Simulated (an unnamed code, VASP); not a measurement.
# ZnS (Sphalerite): VASP beside the unnamed code, part 3 of 3

Wanted: the spread between two codes on one cell, functional and k mesh. The cell is taken from a series of runs on this material, whose earlier steps may have relaxed, scaled, displaced or heated it; both programs get it as it stands.

VASP 6.6.1 and the unnamed code.

So far: Starting point; the unnamed code: dielectric response, LDA; VASP: dielectric response, LDA; Differences; the unnamed code: dielectric response, PBEsol, pair 2.

## Step 6: VASP: dielectric response, PBEsol, pair 2

Level of this step: PBEsol; plane waves and PAW (Zn, S) (VASP).

The same cell, functional and mesh now go to VASP, with its own data sets.

Input file INCAR:

```
SYSTEM = ZnS
PREC = Accurate
ENCUT = 400
EDIFF = 1E-08
NELM = 120
ISMEAR = 0
SIGMA = 0.01
LREAL = .FALSE.
ALGO = Normal
GGA = PS
NBANDS = 15
LORBIT = 11
LWAVE = .FALSE.
LCHARG = .FALSE.
ISIF = 2
LEPSILON = .TRUE.
LASPH = .TRUE.
GGA_COMPAT = .FALSE.
EFERMI = MIDGAP
KPAR = 2
```

Input file POSCAR:

```
ZnS
1.0
    0.0000000000      2.6782696871      2.6782696871
    2.6782696871      0.0000000000      2.6782696871
    2.6782696871      2.6782696871      0.0000000000
Zn S
1 1
Direct
    0.0000000000      0.0000000000      0.0000000000
    0.2500000000      0.2500000000      0.2500000000
```

Input file KPOINTS:

```
Automatic mesh
0
Gamma
8 8 8
0 0 0
```

The projector-augmented-wave data sets are Zn and S (PBE family, release 64).

The run is started by

```
> mpirun -np 2 vasp_std
```

Numbers of over 12 decimals in the logs are rounded to 6 here.

Log:

```text
[banner, memory and clock lines left out]
running    2 mpi-ranks, on    1 nodes
[...]
|                                                                             |
|               ----> ADVICE to this user running VASP <----                  |
|                                                                             |
|     You enforced a specific xc type in the INCAR file but a different       |
|     [... a line on the potential file left out ...]
|     I HOPE YOU KNOW WHAT YOU ARE DOING!                                     |
|                                                                             |

 LDA part: xc-table for (Slater+PW92), standard interpolation
 POSCAR, INCAR and KPOINTS ok, starting setup
[...]
entering main loop
       N       E                     dE             d eps       ncg     rms          rms(c)
DAV:   1     0.795912284598E+02    0.79591E+02   -0.78429E+03   870   0.121E+03
DAV:   2    -0.271939061040E+01   -0.82311E+02   -0.77419E+02   954   0.243E+02
[...]
RMM:  11    -0.586960222089E+00    0.13173E-05   -0.18596E-08  4757   0.216E-04    0.191E-05
RMM:  12    -0.586960147909E+00    0.74180E-07    0.16774E-08  3562   0.642E-05    0.579E-06
 change of polarisation eV/A/(eV/A) component  2 :     0.256     1.099     0.114
 dielectric tensor                  component  2 :     1.205     6.175     0.536
 Linear response to external field, progress :
  Direction:   3
       N       E                     dE             d eps       ncg     rms          rms(c)
RMM:   1    -0.565494172839E+00   -0.56549E+00   -0.22019E+00  3801   0.376E+00
RMM:   2    -0.595442346238E+00   -0.29948E-01   -0.14798E-02  5118   0.826E-01    0.143E+00
RMM:   3    -0.563027341701E+00    0.32415E-01   -0.26428E-02  4929   0.864E-01    0.763E-01
RMM:   4    -0.574360705925E+00   -0.11333E-01   -0.18106E-02  5075   0.723E-01    0.206E-01
[...]
RMM:  10    -0.586961597272E+00   -0.57923E-05   -0.69640E-08  5209   0.420E-04    0.201E-04
RMM:  11    -0.586960256429E+00    0.13408E-05   -0.31259E-08  4771   0.217E-04    0.196E-05
RMM:  12    -0.586960198703E+00    0.57726E-07    0.87428E-09  3545   0.642E-05    0.575E-06
 change of polarisation eV/A/(eV/A) component  3 :     0.202     0.202     1.099
 dielectric tensor                  component  3 :     0.950     0.953     6.175
 Born effective charges drift removed
```

Parts of OUTCAR (step 6):

```text
  Total       -0.0152070     -0.0152070     -0.0152070      0.0000000     -0.0000000      0.0000000
  in kB       -0.6341051     -0.6341051     -0.6341051      0.0000000     -0.0000000      0.0000000
  external PRESSURE =      -0.6341051 kB  Pullay stress =       0.0000000 kB

 POSITION                                       TOTAL-FORCE (eV/Angst)
 -----------------------------------------------------------------------------------
      0.00000      0.00000      0.00000        -0.000000     -0.000000     -0.000000
      1.33913      1.33913      1.33913         0.000000      0.000000      0.000000
 -----------------------------------------------------------------------------------
    total drift:                                0.000001      0.000001      0.000001

 MACROSCOPIC STATIC DIELECTRIC TENSOR (including local field effects in DFT)
 ------------------------------------------------------
           6.174881     0.000000     0.000000
           0.000000     6.174881     0.000000
          -0.000000     0.000000     6.174881
 ------------------------------------------------------

[... 1 part as in an earlier step ...]

[... 1 further part left out ...]
```

## Step 7: Comparison

What differs besides the data sets and the points named for the pairs above, as far as they apply: the unnamed code makes its cores anew for this functional, VASP keeps those of its PBE data sets. Total energies have different zeros and are not compared.

Both answers:

```csv
quantity,unnamed code,VASP,difference
ε∞ xx,6.09,6.17,-1.30 %
ε∞ yy,6.09,6.17,-1.30 %
ε∞ zz,6.09,6.17,-1.30 %
Born charge of Zn1 (mean of the diagonal) (e),1.95,1.97,-0.02
Born charge of S2 (mean of the diagonal) (e),-1.95,-1.97,+0.02
```

## Step 8: unnamed code: dielectric response, PBEsol, pair 3

The response to a field tests empty states and converges slowly with the mesh. The cell compared in this pair holds 39.57 Å³, against 38.42 Å³ for the pair before.

The cell is taken from a series of runs on this material, whose earlier steps may have relaxed, scaled, displaced or heated it; both programs get it as it stands.

Input file input.yaml:

```yaml
crystal:
  lattice:
    - [0.0, 2.70465, 2.70465]
    - [2.70465, 0.0, 2.70465]
    - [2.70465, 2.70465, 0.0]
  atoms:
    - { symbol: Zn, position: [0.0, 0.0, 0.0] }
    - { symbol: S, position: [0.25, 0.25, 0.25] }
kpoints:
  mp_grid: { grid: [8, 8, 8] }
hamiltonian:
  xc: pbesol
scf:
  occupations: { method: fixed }
output:
  eigenvalues: true
dielectric: {}
```

The run is started by

```
> dft run input.yaml --threads 4 --pin off --max-ram 8192MiB --backend cpu --events-out ev --progress --plain --runs-dir out
```

Log:

```text
[...]
Crystal: 2 atoms, lattice volume = 39.570 Å³
Basis set: ecut = 420 eV, 749 PW (Γ), exchange–correlation on 54×54×54 points (8 copies of the dense FFT grid, shifted against one another)
Bands: 13, of which v1, the nominal top of the filled ones, is band 9 counted from 1 (8 counted from 0)
Symmetry: 24 space group operations
k-points: 95 of 512 (irreducible under 4 space group operations, time reversal used)
[...]
6.110647    -0.000000     0.000000
       -0.000000     6.110647     0.000000
        0.000000     0.000000     6.110647
  Born effective charges Z* (e; rows j = field, columns β = displacement):
    site 0:
         1.98760    0.00000   -0.00000
         0.00000    1.98760    0.00000
         0.00000    0.00000    1.98760
    site 1:
        -1.98760   -0.00000    0.00000
        -0.00000   -1.98760   -0.00000
        -0.00000   -0.00000   -1.98760
  Z* charge neutrality: 2.309e-4 e pre-enforcement
[...]
[key lines of the parts left out:]
SCF converged after 7 iterations
Free energy (F): -4167.432165 eV
Fermi energy:    5.648485 eV
```

The job ended after 8.7 s (4 threads of Arm Neoverse V2, shared host; peak memory 0.45 GiB).

## Step 9: VASP: dielectric response, PBEsol, pair 3

The same cell, functional and mesh now go to VASP, with its own data sets.

INCAR is that of step 6.

Input file POSCAR:

```
ZnS
1.0
    0.0000000000      2.7046500000      2.7046500000
    2.7046500000      0.0000000000      2.7046500000
    2.7046500000      2.7046500000      0.0000000000
Zn S
1 1
Direct
    0.0000000000      0.0000000000      0.0000000000
    0.2500000000      0.2500000000      0.2500000000
```

KPOINTS is that of step 6.

The run is started by

```
> mpirun -np 2 vasp_std
```

Log:

```text
[banner, memory and clock lines left out]
running    2 mpi-ranks, on    1 nodes
[...]
[... a notice as in an earlier step ...]

 LDA part: xc-table for (Slater+PW92), standard interpolation
 POSCAR, INCAR and KPOINTS ok, starting setup
[...]
entering main loop
       N       E                     dE             d eps       ncg     rms          rms(c)
DAV:   1     0.792180089602E+02    0.79218E+02   -0.78070E+03   870   0.119E+03
DAV:   2    -0.294390840875E+01   -0.82162E+02   -0.78029E+02   968   0.238E+02
DAV:   3    -0.793251281278E+01   -0.49886E+01   -0.49704E+01  1108   0.605E+01
DAV:   4    -0.798395313789E+01   -0.51440E-01   -0.51432E-01  1024   0.654E+00
[...]
DAV:  12    -0.758043409622E+01   -0.19697E-06   -0.26617E-06  1038   0.232E-02    0.384E-03
DAV:  13    -0.758043406540E+01    0.30818E-07   -0.31988E-07  1010   0.508E-03    0.960E-04
DAV:  14    -0.758043406322E+01    0.21814E-08   -0.28012E-08  1087   0.385E-03
   1 F= -.75804341E+01 E0= -.75804341E+01  d E =0.000000E+00
[...]
RMM:  11    -0.608788494268E+00    0.12361E-05   -0.19105E-07  4817   0.289E-04    0.189E-05
RMM:  12    -0.608788325176E+00    0.16909E-06   -0.98652E-07  3653   0.137E-04    0.756E-06
 change of polarisation eV/A/(eV/A) component  2 :     0.264     1.138     0.115
 dielectric tensor                  component  2 :     1.208     6.205     0.525
 Linear response to external field, progress :
  Direction:   3
       N       E                     dE             d eps       ncg     rms          rms(c)
RMM:   1    -0.581835102517E+00   -0.58184E+00   -0.23090E+00  3845   0.372E+00
RMM:   2    -0.616022048899E+00   -0.34187E-01   -0.14930E-02  5121   0.825E-01    0.145E+00
RMM:   3    -0.583213322184E+00    0.32809E-01   -0.27239E-02  4937   0.865E-01    0.775E-01
RMM:   4    -0.595469046059E+00   -0.12256E-01   -0.19131E-02  5078   0.733E-01    0.206E-01
[...]
RMM:  10    -0.608798708491E+00   -0.62662E-05   -0.10936E-07  5255   0.485E-04    0.206E-04
RMM:  11    -0.608797369539E+00    0.13390E-05    0.92183E-09  4814   0.288E-04    0.183E-05
RMM:  12    -0.608797241011E+00    0.12853E-06    0.46114E-09  3604   0.133E-04    0.754E-06
 change of polarisation eV/A/(eV/A) component  3 :     0.208     0.207     1.138
 dielectric tensor                  component  3 :     0.952     0.944     6.205
 Born effective charges drift removed
```

OUTCAR, selected parts (step 9):

```text
  Total       -0.5536528     -0.5536528     -0.5536528      0.0000000      0.0000000      0.0000000
  in kB      -22.4173797    -22.4173797    -22.4173797      0.0000000      0.0000000      0.0000000
  external PRESSURE =     -22.4173797 kB  Pullay stress =       0.0000000 kB

 POSITION                                       TOTAL-FORCE (eV/Angst)
 -----------------------------------------------------------------------------------
      0.00000      0.00000      0.00000         0.000000      0.000000     -0.000000
      1.35232      1.35232      1.35232        -0.000000     -0.000000      0.000000
 -----------------------------------------------------------------------------------
    total drift:                                0.000000      0.000000      0.000000

 MACROSCOPIC STATIC DIELECTRIC TENSOR (including local field effects in DFT)
 ------------------------------------------------------
           6.205436     0.000000     0.000000
           0.000000     6.205436     0.000000
           0.000000    -0.000000     6.205436
 ------------------------------------------------------

[... 1 part as in an earlier step ...]

[... 1 further part left out ...]
```

## Step 10: Side by side

Both answers:

```csv
quantity,unnamed code,VASP,difference
ε∞ xx,6.11,6.21,-1.53 %
ε∞ yy,6.11,6.21,-1.53 %
ε∞ zz,6.11,6.21,-1.53 %
Born charge of Zn1 (mean of the diagonal) (e),1.99,2.01,-0.02
Born charge of S2 (mean of the diagonal) (e),-1.99,-2.01,+0.02
```

## Step 11: What came out

```json
{
  "difference in ε∞ xx (dielectric response, LDA)": "-0.83 %",
  "difference in ε∞ xx (dielectric response, PBEsol, pair 2)": "-1.3 %",
  "difference in ε∞ xx (dielectric response, PBEsol, pair 3)": "-1.5 %"
}
```

In words: The difference in ε∞ xx is -1.5 % (dielectric response, PBEsol, pair 3), within the 5 % picked in this series as the mark of a large difference. 1 further pair of this series is not shown here. How closely two codes agree says nothing of how well the functional describes the real material.

[Lines on the potential files, build, host, timing and source positions are cut from VASP's logs without a mark.]

[Logs are printed without paths, hosts, clocks, repeated set-up lines and the standing remarks that a program may print on its own settings, such as how far it seeks lower states.]

[Hosts, paths, dates, database ids (printed as entryN), source tags and the programs' standing remarks are cut or masked in the printed files.]

[VASP runs that did not converge can be left out without a line of their own.]
